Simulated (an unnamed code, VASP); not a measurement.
**SnO2 (Cassiterite) in two plane-wave programs**

One calculation is typed for both programs; each brings its own data sets. How far apart do they land? The cell is taken from a series of runs on this material, whose earlier steps may have relaxed, scaled, displaced or heated it; both programs get it as it stands.

Calculated with the unnamed code; plane waves, with VASP 6.6.1 beside it; HSE06.

**1. The structure**

Symmetry: P4_2/mnm, No. 136, tetragonal system. Conventional cell: a = 4.738 Å, b = 4.738 Å, c = 3.059 Å, α = 90.00°, β = 90.00°, γ = 90.00°. Nearest to Sn lie 6 O at 2.02 to 2.03 Å. O has 3 Sn at 2.02 to 2.03 Å nearest. Farther neighbours and most contacts between anions are not listed.

As a file:

```cif
data_structure
_symmetry_space_group_name_H-M 'P4_2/mnm'
_symmetry_Int_Tables_number 136
_cell_length_a 4.7380
_cell_length_b 4.7380
_cell_length_c 3.0590
_cell_angle_alpha 90.000
_cell_angle_beta 90.000
_cell_angle_gamma 90.000
_cell_volume 68.67
loop_
_atom_site_label
_atom_site_type_symbol
_atom_site_symmetry_multiplicity
_atom_site_Wyckoff_symbol
_atom_site_fract_x
_atom_site_fract_y
_atom_site_fract_z
_atom_site_occupancy
Sn1 Sn 2 a 0.00000 0.00000 0.00000 1
O1 O 4 f 0.30301 0.30301 0.00000 1
```

**2. VASP: single point, HSE06**

A single point takes one fixed geometry, so differences don't come from the geometry; what else differs is listed under the comparison.

Lines of VASP's logs that name or quote its potential files are left out.

The run reads the wave functions of an earlier VASP run, which isn't shown here.

INCAR

```
SYSTEM = SnO2
PREC = Accurate
ENCUT = 520
EDIFF = 1E-06
NELM = 100
ISMEAR = 0
SIGMA = 0.01
LREAL = .FALSE.
ALGO = Normal
LHFCALC = .TRUE.
AEXX = 0.25
GGA = PE
HFSCREEN = 0.208
LASPH = .TRUE.
NBANDS = 32
PRECFOCK = Fast
LORBIT = 11
LWAVE = .FALSE.
LCHARG = .FALSE.
KPAR = 8
ISIF = 2
```

POSCAR

```
SnO2
1.0
    4.7380000000      0.0000000000      0.0000000000
    0.0000000000      4.7380000000      0.0000000000
    0.0000000000      0.0000000000      3.0590400000
Sn O
2 4
Direct
    0.0000000000      0.0000000000      0.0000000000
    0.5000000000      0.5000000000      0.5000000000
    0.3030055605      0.3030055605      0.0000000000
    0.1969944395      0.8030055605      0.5000000000
    0.6969944395      0.6969944395      0.0000000000
    0.8030055605      0.1969944395      0.5000000000
```

KPOINTS

```
Automatic mesh
0
Gamma
4 4 4
0 0 0
```

PAW data sets: Sn_d and O (PBE family, release 64).

The run is started by

```sh
> mpirun -np 8 vasp_std
```

Numbers of over 12 decimals in the logs are rounded to 6 here.

Output:

```text
[banner, memory and clock lines left out]
running    8 mpi-ranks, on    1 nodes
 distrk:  each k-point on    1 cores,    8 groups
 distr:  one band on    1 cores,    1 groups

 POSCAR found type information on POSCAR SnO
 POSCAR found :  2 types and       6 ions
|                                                                             |
|           W    W    AA    RRRRR   N    N  II  N    N   GGGG   !!!           |
|           W    W   A  A   R    R  NN   N  II  NN   N  G    G  !!!           |
|           W    W  A    A  R    R  N N  N  II  N N  N  G       !!!           |
|           W WW W  AAAAAA  RRRRR   N  N N  II  N  N N  G  GGG   !            |
|           WW  WW  A    A  R   R   N   NN  II  N   NN  G    G                |
|           W    W  A    A  R    R  N    N  II  N    N   GGGG   !!!           |
|                                                                             |
|     For optimal performance we recommend to set                             |
|       NCORE = 2 up to number-of-cores-per-socket                            |
|     NCORE specifies how many cores store one orbital (NPAR=cpu/NCORE).      |
|     This setting can greatly improve the performance of VASP for DFT.       |
|     The default, NCORE=1 might be grossly inefficient on modern             |
|     multi-core architectures or massively parallel machines. Do your        |
|     Unfortunately you need to use the default for GW and RPA                |
|     calculations (for HF NCORE is supported but not extensively tested      |
|     yet).                                                                   |
|                                                                             |

 LDA part: xc-table for (Slater+PW92), standard interpolation
 found WAVECAR, reading the header
 POSCAR, INCAR and KPOINTS ok, starting setup
 FFT: planning ... GRIDC
 FFT: planning ... GRID_SOFT
 FFT: planning ... GRID
 reading WAVECAR
 the WAVECAR file was read successfully
 initial charge from wavefunction
 entering main loop
       N       E                     dE             d eps       ncg     rms          rms(c)
DAV:   1    -0.471127513786E+02   -0.47113E+02   -0.11291E+00  1440   0.968E+00    0.146E+00
DAV:   2    -0.471350919638E+02   -0.22341E-01   -0.97038E-02  1424   0.236E+00    0.125E+00
DAV:   3    -0.471320233281E+02    0.30686E-02   -0.67256E-03  1888   0.942E-01    0.843E-01
DAV:   4    -0.471314008358E+02    0.62249E-03   -0.16030E-03  1736   0.329E-01    0.515E-01
DAV:   5    -0.471311574050E+02    0.24343E-03   -0.16529E-04  1432   0.130E-01    0.305E-01
DAV:   6    -0.471310739526E+02    0.83452E-04   -0.58383E-05  1456   0.728E-02    0.180E-01
DAV:   7    -0.471310498781E+02    0.24074E-04   -0.14382E-05  1696   0.409E-02    0.109E-01
DAV:   8    -0.471310426669E+02    0.72112E-05   -0.53984E-06  1480   0.273E-02    0.654E-02
DAV:   9    -0.471310409964E+02    0.16705E-05   -0.15039E-06  1024   0.161E-02    0.394E-02
DAV:  10    -0.471310408238E+02    0.17262E-06   -0.17111E-06   968   0.123E-02
   1 F= -.47131041E+02 E0= -.47131041E+02  d E =-.347416E-11
```

Parts of OUTCAR (step 2):

```text
ion  position               nearest neighbor table
   1  0.000  0.000  0.000-   4 2.02   6 2.02   4 2.02   6 2.02   5 2.03   3 2.03   2 3.68   2 3.68
                             2 3.68   2 3.68   2 3.68   2 3.68   2 3.68   2 3.68
   2  0.500  0.500  0.500-   3 2.02   5 2.02   3 2.02   5 2.02   4 2.03   6 2.03   1 3.68   1 3.68
                             1 3.68   1 3.68   1 3.68   1 3.68   1 3.68   1 3.68
   3  0.303  0.303  0.000-   2 2.02   2 2.02   1 2.03
   4  0.197  0.803  0.500-   1 2.02   1 2.02   2 2.03
   5  0.697  0.697  0.000-   2 2.02   2 2.02   1 2.03
   6  0.803  0.197  0.500-   1 2.02   1 2.02   2 2.03

  LATTYP: Found a simple tetragonal cell.
 ALAT       =     4.7380000000
 C/A-ratio  =     0.6456395103

 Subroutine GETGRP returns: Found 16 space group operations
 (whereof  8 operations were pure point group operations)

The static configuration has the point symmetry D_2h.
 The point group associated with its full space group is D_4h.

 Found     18 irreducible k-points:

   k-points           NKPTS =     18   k-points in BZ     NKDIM =     64   number of bands    NBANDS=     32

   dimension x,y,z NGX =    36 NGY =   36 NGZ =   24
   dimension x,y,z NGXF=    72 NGYF=   72 NGZF=   48

   ENCUT  =  520.0 eV  38.22 Ry    6.18 a.u.   8.81  8.81  5.69*2*pi/ulx,y,z

   NELECT =      52.0000    total number of electrons

 k-points in reciprocal lattice and weights: Automatic mesh
   0.00000000  0.00000000  0.00000000       0.016
   0.25000000  0.00000000  0.00000000       0.062
   0.50000000  0.00000000  0.00000000       0.031
   0.25000000  0.25000000  0.00000000       0.062
   0.50000000  0.25000000  0.00000000       0.062
   0.50000000  0.50000000  0.00000000       0.016
   0.00000000  0.00000000  0.25000000       0.031
   0.25000000  0.00000000  0.25000000       0.125
   0.50000000  0.00000000  0.25000000       0.062
[...]
0.50000000  0.25000000  0.50000000       0.062
   0.50000000  0.50000000  0.50000000       0.016

  exchange ACFDT corr.  =         0.00000000  see jH, gK, PRB 81, 115126

 average (electrostatic) potential at core
       1 -92.7275       2 -92.7275       3 -61.1753       4 -61.1753       5 -61.1753
       6 -61.1753

 E-fermi :   5.3191

 k-point     1 :       0.0000    0.0000    0.0000
  band No.  band energies     occupation
    ...
     22       4.3325      2.00000
     23       4.3325      2.00000
     24       4.4344      2.00000
     25       4.4344      2.00000
     26       5.2778      2.00000
     27       8.8541      0.00000
     28      14.0072      0.00000
     29      14.0072      0.00000
     30      14.4446      0.00000
     31      17.5899      0.00000
    ...

 k-point     2 :       0.2500    0.0000    0.0000
  band No.  band energies     occupation
    ...
     22       3.7255      2.00000
     23       4.3462      2.00000
     24       4.3679      2.00000
     25       4.4897      2.00000
     26       4.9679      2.00000
     27      10.0504      0.00000
     28      13.6057      0.00000
     29      14.3004      0.00000
     30      14.7488      0.00000
     31      18.3699      0.00000
    ...

 k-point     3 :       0.5000    0.0000    0.0000
  band No.  band energies     occupation
    ...
     22       3.1360      2.00000
     23       4.3722      2.00000
     24       4.3722      2.00000
     25       4.6212      2.00000
     26       4.6212      2.00000
     27      12.1339      0.00000
     28      12.1339      0.00000
     29      14.9423      0.00000
     30      14.9423      0.00000
     31      18.8374      0.00000
    ...

  Total        4.0257003      4.0257003      9.7925787     -0.0000000      0.0000000      0.0000000
  in kB       93.9240370     93.9240370    228.4716838     -0.0000000      0.0000000      0.0000000
  external PRESSURE =     138.7732526 kB  Pullay stress =       0.0000000 kB

  energy-cutoff  :      520.00
  volume of cell :       68.67
      direct lattice vectors                 reciprocal lattice vectors
     4.738000000  0.000000000  0.000000000     0.211059519  0.000000000  0.000000000
     0.000000000  4.738000000  0.000000000     0.000000000  0.211059519  0.000000000
     0.000000000  0.000000000  3.059040000     0.000000000  0.000000000  0.326899942

 POSITION                                       TOTAL-FORCE (eV/Angst)
 -----------------------------------------------------------------------------------
      0.00000      0.00000      0.00000        -0.000000      0.000000      0.000000
      2.36900      2.36900      1.52952        -0.000000      0.000000      0.000000
      1.43564      1.43564      0.00000         0.079451      0.079451     -0.000000
      0.93336      3.80464      1.52952        -0.079451      0.079451     -0.000000
      3.30236      3.30236      0.00000        -0.079451     -0.079451      0.000000
      3.80464      0.93336      1.52952         0.079451     -0.079451      0.000000
 -----------------------------------------------------------------------------------
    total drift:                               -0.000001     -0.000005      0.000003

  FREE ENERGIE OF THE ION-ELECTRON SYSTEM (eV)
  ---------------------------------------------------
  free  energy   TOTEN  =       -47.1310408238 eV

  energy  without entropy=      -47.1310408238  energy(sigma->0) =      -47.13104082

 total charge
# of ion       s       p       d       tot
------------------------------------------
    1        0.861   1.180  10.464  12.505
    2        0.861   1.180  10.464  12.505
    3        1.562   3.585   0.000   5.147
    4        1.562   3.585   0.000   5.147
    5        1.562   3.585   0.000   5.147
    6        1.562   3.585   0.000   5.147
--------------------------------------------------
tot          7.971  16.700  20.927  45.598

[... 3 further parts left out ...]
```

The run ends at a pressure of 13.88 GPa, with forces up to 0.11 eV/Å.

(Part 1 of 2 ends here.)

[Lines on the potential files, build, host, timing and source positions are cut from VASP's logs without a mark.]

[Logs are printed without paths, hosts, clocks, repeated set-up lines and the standing remarks that a program may print on its own settings, such as how far it seeks lower states.]

[Hosts, paths, dates, database ids (printed as entryN), source tags and the programs' standing remarks are cut or masked in the printed files.]

[VASP runs that did not converge can be left out without a line of their own.]
